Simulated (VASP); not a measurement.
# Shielding tensors and field gradients of SO2, part 2 of 3

What are the shielding tensors of SO2? The cell has space group Aea2. The start is a cell from a database of measured crystal structures.

VASP 6.6.1, plane waves and PAW; the level of theory is named at each step.

So far. Step 2 (Ground state): The cell has a gap of 2.76 eV on this mesh. Forces of up to 1.4 eV/Å remain in these settings, with PBE data sets under LDA.

### Step 3. Shielding tensors

This step: chemical shifts by linear response (GIPAW), LDA; plane waves and PAW (S, O) (VASP 6.6.1).

LCHIMAG computes the induced currents by linear response. It needs tightly converged orbitals and a cutoff well above the default; LEFG adds the field gradients at no cost.

INCAR reads:

```
SYSTEM = SO2
PREC = Accurate
ENCUT = 560
EDIFF = 1E-09
NELM = 100
ISMEAR = 0
SIGMA = 0.01
LREAL = .FALSE.
ALGO = Normal
GGA = CA
NBANDS = 24
LWAVE = .FALSE.
LCHARG = .FALSE.
KPAR = 2
LCHIMAG = .TRUE.
LEFG = .TRUE.
DQ = 0.001
ICHIBARE = 1
LNMR_SYM_RED = .TRUE.
```

POSCAR reads:

```
SO2
1.0
    6.0700000000      0.0000000000      0.0000000000
    0.0000000000      2.9700000000      3.0700000000
    0.0000000000     -2.9700000000      3.0700000000
S O
2 4
Direct
    0.5000000000      0.5000000000      0.5000000000
    0.0000000000      0.0000000000      0.0000000000
    0.6400000000      0.4680000000      0.7680000000
    0.3600000000      0.7680000000      0.4680000000
    0.8600000000      0.9680000000      0.2680000000
    0.1400000000      0.2680000000      0.9680000000
```

KPOINTS reads:

```
Automatic mesh
0
Gamma
4 6 6
0 0 0
```

The projector-augmented-wave data sets are S and O (LDA family, release 64).

The run is started by

```bash
$ mpirun -np 2 vasp_std
```

The log of the run:

```text
[banner, memory and clock lines left out]
running    2 mpi-ranks, on    1 nodes
 distrk:  each k-point on    1 cores,    2 groups
 distr:  one band on    1 cores,    1 groups

 POSCAR found type information on POSCAR S O
 POSCAR found :  2 types and       6 ions
 LDA part: xc-table for (Slater(with rela. corr.)+CA(PZ))
 , standard interpolation
 POSCAR, INCAR and KPOINTS ok, starting setup
 FFT: planning ... GRIDC
 FFT: planning ... GRID_SOFT
 FFT: planning ... GRID
 WAVECAR not read
 entering main loop
       N       E                     dE             d eps       ncg     rms          rms(c)
DAV:   1     0.242023243464E+03    0.24202E+03   -0.18821E+04  1872   0.141E+03
DAV:   2    -0.257473697757E+02   -0.26777E+03   -0.26080E+03  2352   0.304E+02
DAV:   3    -0.432799236148E+02   -0.17533E+02   -0.17440E+02  2432   0.861E+01
DAV:   4    -0.434592858612E+02   -0.17936E+00   -0.17919E+00  2360   0.962E+00
DAV:   5    -0.434624811666E+02   -0.31953E-02   -0.31948E-02  2424   0.121E+00    0.523E+01
DAV:   6    -0.381280980403E+02    0.53344E+01   -0.22708E+01  2000   0.344E+01    0.283E+01
DAV:   7    -0.380151169028E+02    0.11298E+00   -0.22927E+00  2200   0.113E+01    0.105E+01
DAV:   8    -0.379668025701E+02    0.48314E-01   -0.11459E-01  2424   0.255E+00    0.104E+00
DAV:   9    -0.379606680318E+02    0.61345E-02   -0.34499E-02  2408   0.131E+00    0.637E-01
DAV:  10    -0.379606262616E+02    0.41770E-04   -0.40897E-03  2256   0.524E-01    0.452E-01
DAV:  11    -0.379603140764E+02    0.31219E-03   -0.58477E-04  2336   0.207E-01    0.249E-02
DAV:  12    -0.379603232509E+02   -0.91745E-05   -0.12403E-04  2336   0.638E-02    0.345E-02
DAV:  13    -0.379603209486E+02    0.23023E-05   -0.38086E-06  2368   0.145E-02    0.145E-02
DAV:  14    -0.379603202810E+02    0.66758E-06   -0.49468E-06  2152   0.146E-02    0.270E-03
DAV:  15    -0.379603202698E+02    0.11193E-07   -0.17152E-07  2384   0.342E-03    0.136E-03
DAV:  16    -0.379603202699E+02   -0.84583E-10   -0.13141E-08  2392   0.851E-04    0.486E-04
DAV:  17    -0.379603202700E+02   -0.10459E-09   -0.13907E-09  1552   0.264E-04
ion   1
     0.0000000   -14.3182816     0.0000000     6.6047790     0.0000000    -0.6558305
     0.0000369   -14.3182815     0.0000000     6.6047789     0.0000000    -0.6558305
     0.0000508   -14.3182815     0.0000000     6.6047789     0.0000000    -0.6558305
     0.0000700   -14.3182815     0.0000000     6.6047788     0.0000000    -0.6558305
     0.0000964   -14.3182815     0.0000000     6.6047787     0.0000000    -0.6558305

     0.0000000   -69.3470463     0.0000000   123.6533194     0.0000000    -2.9450511
     0.0000369   -69.3468868     0.0000000   123.6529637     0.0000000    -2.9450445
     0.0000508   -69.3467899     0.0000000   123.6527476     0.0000000    -2.9450405
     0.0000700   -69.3466289     0.0000000   123.6523883     0.0000000    -2.9450339
     0.0000964   -69.3463634     0.0000000   123.6517960     0.0000000    -2.9450229

ion   2
     0.0000000    14.3182816     0.0000000     6.6047790     0.0000000    -0.6558305
     0.0000369    14.3182815     0.0000000     6.6047789     0.0000000    -0.6558305
     0.0000508    14.3182815     0.0000000     6.6047789     0.0000000    -0.6558305
     0.0000700    14.3182815     0.0000000     6.6047788     0.0000000    -0.6558305
     0.0000964    14.3182815     0.0000000     6.6047787     0.0000000    -0.6558305

     0.0000000    69.3470463     0.0000000   123.6533194     0.0000000    -2.9450511
     0.0000369    69.3468868     0.0000000   123.6529637     0.0000000    -2.9450445
     0.0000508    69.3467899     0.0000000   123.6527476     0.0000000    -2.9450405
     0.0000700    69.3466289     0.0000000   123.6523883     0.0000000    -2.9450339
     0.0000964    69.3463634     0.0000000   123.6517960     0.0000000    -2.9450229

ion   3
     0.0000000   -13.5416026     4.6687529    22.5292151    -4.3198667    -0.5835938
     0.0000293   -13.5416026     4.6687529    22.5292150    -4.3198666    -0.5835938
     0.0000403   -13.5416025     4.6687528    22.5292148    -4.3198666    -0.5835938
     0.0000555   -13.5416024     4.6687527    22.5292145    -4.3198665    -0.5835938
     0.0000765   -13.5416022     4.6687525    22.5292140    -4.3198663    -0.5835938

     0.0000000   -28.7805444    21.2349812    67.9286811   -19.8805255    -1.2041145
     0.0000293   -28.7805387    21.2349750    67.9286641   -19.8805196    -1.2041143
     0.0000403   -28.7805349    21.2349708    67.9286528   -19.8805157    -1.2041142
     0.0000555   -28.7805284    21.2349638    67.9286334   -19.8805091    -1.2041139
     0.0000765   -28.7805175    21.2349519    67.9286008   -19.8804979    -1.2041135

ion   4
     0.0000000   -13.5416026    -4.6687529    22.5292151     4.3198667    -0.5835938
     0.0000293   -13.5416026    -4.6687529    22.5292150     4.3198666    -0.5835938
     0.0000403   -13.5416025    -4.6687528    22.5292148     4.3198666    -0.5835938
     0.0000555   -13.5416024    -4.6687527    22.5292145     4.3198665    -0.5835938
     0.0000765   -13.5416022    -4.6687525    22.5292140     4.3198663    -0.5835938

     0.0000000   -28.7805444   -21.2349812    67.9286811    19.8805255    -1.2041145
     0.0000293   -28.7805387   -21.2349750    67.9286641    19.8805196    -1.2041143
     0.0000403   -28.7805349   -21.2349708    67.9286528    19.8805157    -1.2041142
     0.0000555   -28.7805284   -21.2349638    67.9286334    19.8805091    -1.2041139
     0.0000765   -28.7805175   -21.2349519    67.9286008    19.8804979    -1.2041135

ion   5
     0.0000000    13.5416026     4.6687529    22.5292151     4.3198667    -0.5835938
     0.0000293    13.5416026     4.6687529    22.5292150     4.3198666    -0.5835938
     0.0000403    13.5416025     4.6687528    22.5292148     4.3198666    -0.5835938
     0.0000555    13.5416024     4.6687527    22.5292145     4.3198665    -0.5835938
     0.0000765    13.5416022     4.6687525    22.5292140     4.3198663    -0.5835938

     0.0000000    28.7805444    21.2349812    67.9286811    19.8805255    -1.2041145
     0.0000293    28.7805387    21.2349750    67.9286641    19.8805196    -1.2041143
     0.0000403    28.7805349    21.2349708    67.9286528    19.8805157    -1.2041142
     0.0000555    28.7805284    21.2349638    67.9286334    19.8805091    -1.2041139
     0.0000765    28.7805175    21.2349519    67.9286008    19.8804979    -1.2041135

ion   6
     0.0000000    13.5416026    -4.6687529    22.5292151    -4.3198667    -0.5835938
     0.0000293    13.5416026    -4.6687529    22.5292150    -4.3198666    -0.5835938
     0.0000403    13.5416025    -4.6687528    22.5292148    -4.3198666    -0.5835938
[...]
RMM:  10    -0.121308151585E+03   -0.30385E-07   -0.10130E-07  2835   0.524E-04
RMM:  11    -0.121308151588E+03   -0.34384E-08   -0.14362E-08  2182   0.178E-04
RMM:  12    -0.121308151589E+03   -0.45004E-09   -0.15169E-09  1810   0.861E-05
BDIR= 3  IDIR= 1  IQ=  0
DAV:   1    -0.645375463102E+03   -0.64538E+03   -0.25887E-10  1192   0.121E-04
DAV:   2    -0.645375463102E+03   -0.49909E-10   -0.30668E-11  1120   0.403E-05
       N       E                     dE             d eps       ncg     rms
RMM:   1    -0.114048458180E+03   -0.11405E+03   -0.17515E+02  3011   0.650E+01
RMM:   2    -0.120754117943E+03   -0.67057E+01   -0.22660E+01  3503   0.153E+01
RMM:   3    -0.121264392771E+03   -0.51027E+00   -0.11373E+00  3556   0.331E+00
RMM:   4    -0.121306099669E+03   -0.41707E-01   -0.11529E-01  3713   0.912E-01
RMM:   5    -0.121309234875E+03   -0.31352E-02   -0.95451E-03  3635   0.239E-01
RMM:   6    -0.121309497217E+03   -0.26234E-03   -0.87862E-04  3764   0.730E-02
RMM:   7    -0.121309519682E+03   -0.22464E-04   -0.85815E-05  3580   0.182E-02
RMM:   8    -0.121309522062E+03   -0.23805E-05   -0.79643E-06  3462   0.563E-03
RMM:   9    -0.121309522309E+03   -0.24716E-06   -0.10241E-06  3113   0.161E-03
RMM:  10    -0.121309522340E+03   -0.30356E-07   -0.10092E-07  2783   0.526E-04
RMM:  11    -0.121309522343E+03   -0.34460E-08   -0.14329E-08  2140   0.179E-04
RMM:  12    -0.121309522343E+03   -0.45044E-09   -0.15160E-09  1766   0.864E-05
BDIR= 3  IDIR= 1  IQ=  1
DAV:   1    -0.645375466780E+03   -0.64538E+03   -0.36530E-02  2032   0.104E+00
DAV:   2    -0.645375639828E+03   -0.17305E-03   -0.17305E-03  2440   0.274E-01
DAV:   3    -0.645375641930E+03   -0.21015E-05   -0.21015E-05  2296   0.279E-02
DAV:   4    -0.645375641984E+03   -0.54326E-07   -0.54357E-07  2472   0.448E-03
DAV:   5    -0.645375641986E+03   -0.20187E-08   -0.19483E-08  2248   0.725E-04
DAV:   6    -0.645375641986E+03   -0.70258E-10   -0.76483E-10  1984   0.149E-04
       N       E                     dE             d eps       ncg     rms
RMM:   1    -0.114049757797E+03   -0.11405E+03   -0.17515E+02  3013   0.650E+01
RMM:   2    -0.120755080111E+03   -0.67053E+01   -0.22659E+01  3503   0.153E+01
RMM:   3    -0.121265223170E+03   -0.51014E+00   -0.11368E+00  3557   0.331E+00
RMM:   4    -0.121306919042E+03   -0.41696E-01   -0.11535E-01  3714   0.912E-01
RMM:   5    -0.121310039417E+03   -0.31204E-02   -0.95165E-03  3637   0.238E-01
RMM:   6    -0.121310299610E+03   -0.26019E-03   -0.87009E-04  3783   0.726E-02
RMM:   7    -0.121310322012E+03   -0.22402E-04   -0.85988E-05  3609   0.182E-02
RMM:   8    -0.121310324384E+03   -0.23725E-05   -0.79683E-06  3490   0.561E-03
RMM:   9    -0.121310324631E+03   -0.24685E-06   -0.10259E-06  3145   0.161E-03
RMM:  10    -0.121310324661E+03   -0.30157E-07   -0.10089E-07  2839   0.524E-04
RMM:  11    -0.121310324665E+03   -0.34142E-08   -0.14269E-08  2179   0.178E-04
RMM:  12    -0.121310324665E+03   -0.44560E-09   -0.14995E-09  1805   0.860E-05
BDIR= 3  IDIR= 2  IQ= -1
DAV:   1    -0.645371734483E+03   -0.64537E+03   -0.36429E-02  2072   0.104E+00
DAV:   2    -0.645371909215E+03   -0.17473E-03   -0.17473E-03  2472   0.276E-01
DAV:   3    -0.645371911371E+03   -0.21556E-05   -0.21557E-05  2264   0.281E-02
DAV:   4    -0.645371911430E+03   -0.59436E-07   -0.59512E-07  2464   0.468E-03
DAV:   5    -0.645371911432E+03   -0.22110E-08   -0.21424E-08  2160   0.766E-04
DAV:   6    -0.645371911433E+03   -0.60254E-10   -0.85866E-10  1984   0.159E-04
       N       E                     dE             d eps       ncg     rms
RMM:   1    -0.114467419731E+03   -0.11447E+03   -0.17144E+02  3072   0.650E+01
RMM:   2    -0.120773347804E+03   -0.63059E+01   -0.20990E+01  3463   0.151E+01
RMM:   3    -0.121264987852E+03   -0.49164E+00   -0.10294E+00  3557   0.331E+00
RMM:   4    -0.121305689784E+03   -0.40702E-01   -0.11590E-01  3707   0.908E-01
RMM:   5    -0.121308714975E+03   -0.30252E-02   -0.82901E-03  3645   0.237E-01
RMM:   6    -0.121308947597E+03   -0.23262E-03   -0.79596E-04  3767   0.706E-02
RMM:   7    -0.121308968142E+03   -0.20546E-04   -0.71817E-05  3632   0.187E-02
RMM:   8    -0.121308970308E+03   -0.21656E-05   -0.74013E-06  3464   0.571E-03
RMM:   9    -0.121308970532E+03   -0.22349E-06   -0.80741E-07  3166   0.164E-03
RMM:  10    -0.121308970557E+03   -0.25824E-07   -0.89195E-08  2869   0.531E-04
RMM:  11    -0.121308970560E+03   -0.29121E-08   -0.10185E-08  2204   0.180E-04
RMM:  12    -0.121308970561E+03   -0.34416E-09   -0.12139E-09  1802   0.856E-05
BDIR= 3  IDIR= 2  IQ=  0
DAV:   1    -0.645375463103E+03   -0.64538E+03   -0.25852E-10  1192   0.121E-04
DAV:   2    -0.645375463102E+03    0.10868E-09   -0.38232E-11  1120   0.403E-05
       N       E                     dE             d eps       ncg     rms
RMM:   1    -0.114472437568E+03   -0.11447E+03   -0.17145E+02  3073   0.650E+01
RMM:   2    -0.120778499358E+03   -0.63061E+01   -0.20990E+01  3464   0.151E+01
RMM:   3    -0.121270634923E+03   -0.49214E+00   -0.10342E+00  3558   0.331E+00
RMM:   4    -0.121310966753E+03   -0.40332E-01   -0.11406E-01  3701   0.902E-01
RMM:   5    -0.121313953580E+03   -0.29868E-02   -0.82241E-03  3641   0.236E-01
RMM:   6    -0.121314187274E+03   -0.23369E-03   -0.79525E-04  3755   0.705E-02
RMM:   7    -0.121314207826E+03   -0.20551E-04   -0.71821E-05  3605   0.187E-02
RMM:   8    -0.121314209985E+03   -0.21600E-05   -0.73919E-06  3442   0.569E-03
RMM:   9    -0.121314210208E+03   -0.22255E-06   -0.80288E-07  3126   0.164E-03
RMM:  10    -0.121314210234E+03   -0.25769E-07   -0.89213E-08  2820   0.530E-04
RMM:  11    -0.121314210237E+03   -0.29140E-08   -0.10197E-08  2167   0.181E-04
RMM:  12    -0.121314210237E+03   -0.34441E-09   -0.12153E-09  1763   0.856E-05
BDIR= 3  IDIR= 2  IQ=  1
DAV:   1    -0.645378837454E+03   -0.64538E+03   -0.36416E-02  2056   0.104E+00
DAV:   2    -0.645379012655E+03   -0.17520E-03   -0.17520E-03  2472   0.276E-01
DAV:   3    -0.645379014808E+03   -0.21524E-05   -0.21524E-05  2256   0.281E-02
DAV:   4    -0.645379014867E+03   -0.59439E-07   -0.59447E-07  2464   0.468E-03
DAV:   5    -0.645379014869E+03   -0.21478E-08   -0.21423E-08  2152   0.766E-04
DAV:   6    -0.645379014869E+03   -0.14609E-09   -0.86168E-10  1984   0.159E-04
       N       E                     dE             d eps       ncg     rms
RMM:   1    -0.114476956295E+03   -0.11448E+03   -0.17145E+02  3073   0.650E+01
RMM:   2    -0.120783062588E+03   -0.63061E+01   -0.20991E+01  3463   0.151E+01
RMM:   3    -0.121275269838E+03   -0.49221E+00   -0.10347E+00  3560   0.331E+00
RMM:   4    -0.121315647003E+03   -0.40377E-01   -0.11438E-01  3705   0.903E-01
RMM:   5    -0.121318639584E+03   -0.29926E-02   -0.82314E-03  3644   0.236E-01
RMM:   6    -0.121318873796E+03   -0.23421E-03   -0.79878E-04  3771   0.706E-02
RMM:   7    -0.121318894446E+03   -0.20650E-04   -0.72120E-05  3632   0.187E-02
RMM:   8    -0.121318896624E+03   -0.21784E-05   -0.74843E-06  3469   0.571E-03
RMM:   9    -0.121318896849E+03   -0.22481E-06   -0.81265E-07  3161   0.164E-03
RMM:  10    -0.121318896875E+03   -0.25986E-07   -0.90264E-08  2864   0.531E-04
RMM:  11    -0.121318896878E+03   -0.29286E-08   -0.10264E-08  2212   0.180E-04
RMM:  12    -0.121318896878E+03   -0.34551E-09   -0.12246E-09  1800   0.855E-05
       N       E                     dE             d eps       ncg     rms
RLQ:   1    -0.172710693114E+01   -0.17271E+01   -0.59083E+00  2940   0.721E+00
RLQ:   2    -0.191576050955E+01   -0.18865E+00   -0.42079E-01  3525   0.177E+00
RLQ:   3    -0.192746327035E+01   -0.11703E-01   -0.19137E-02  3502   0.402E-01
RLQ:   4    -0.192819483104E+01   -0.73156E-03   -0.16866E-03  3628   0.115E-01
RLQ:   5    -0.192826357152E+01   -0.68740E-04   -0.12449E-04  3570   0.301E-02
RLQ:   6    -0.192826915036E+01   -0.55788E-05   -0.13945E-05  3559   0.904E-03
RLQ:   7    -0.192826961416E+01   -0.46381E-06   -0.77516E-07  3201   0.234E-03
RLQ:   8    -0.192826965018E+01   -0.36019E-07   -0.83162E-08  2803   0.721E-04
RLQ:   9    -0.192826965392E+01   -0.37414E-08   -0.69997E-09  2365   0.220E-04
RLQ:  10    -0.192826965425E+01   -0.32222E-09   -0.64057E-10  1789   0.901E-05
```

Elapsed: 17 min, on 2 MPI ranks of AMD EPYC 9R45, shared host; peak memory 1.2 GiB.

[end of part 2 of 3]

[Lines on the potential files, build, host, timing and source positions are cut from VASP's logs without a mark.]

[Logs are printed without paths, hosts, clocks, repeated set-up lines and the standing remarks that a program may print on its own settings, such as how far it seeks lower states.]

[Hosts, paths, dates, database ids (printed as entryN), source tags and the programs' standing remarks are cut or masked in the printed files.]
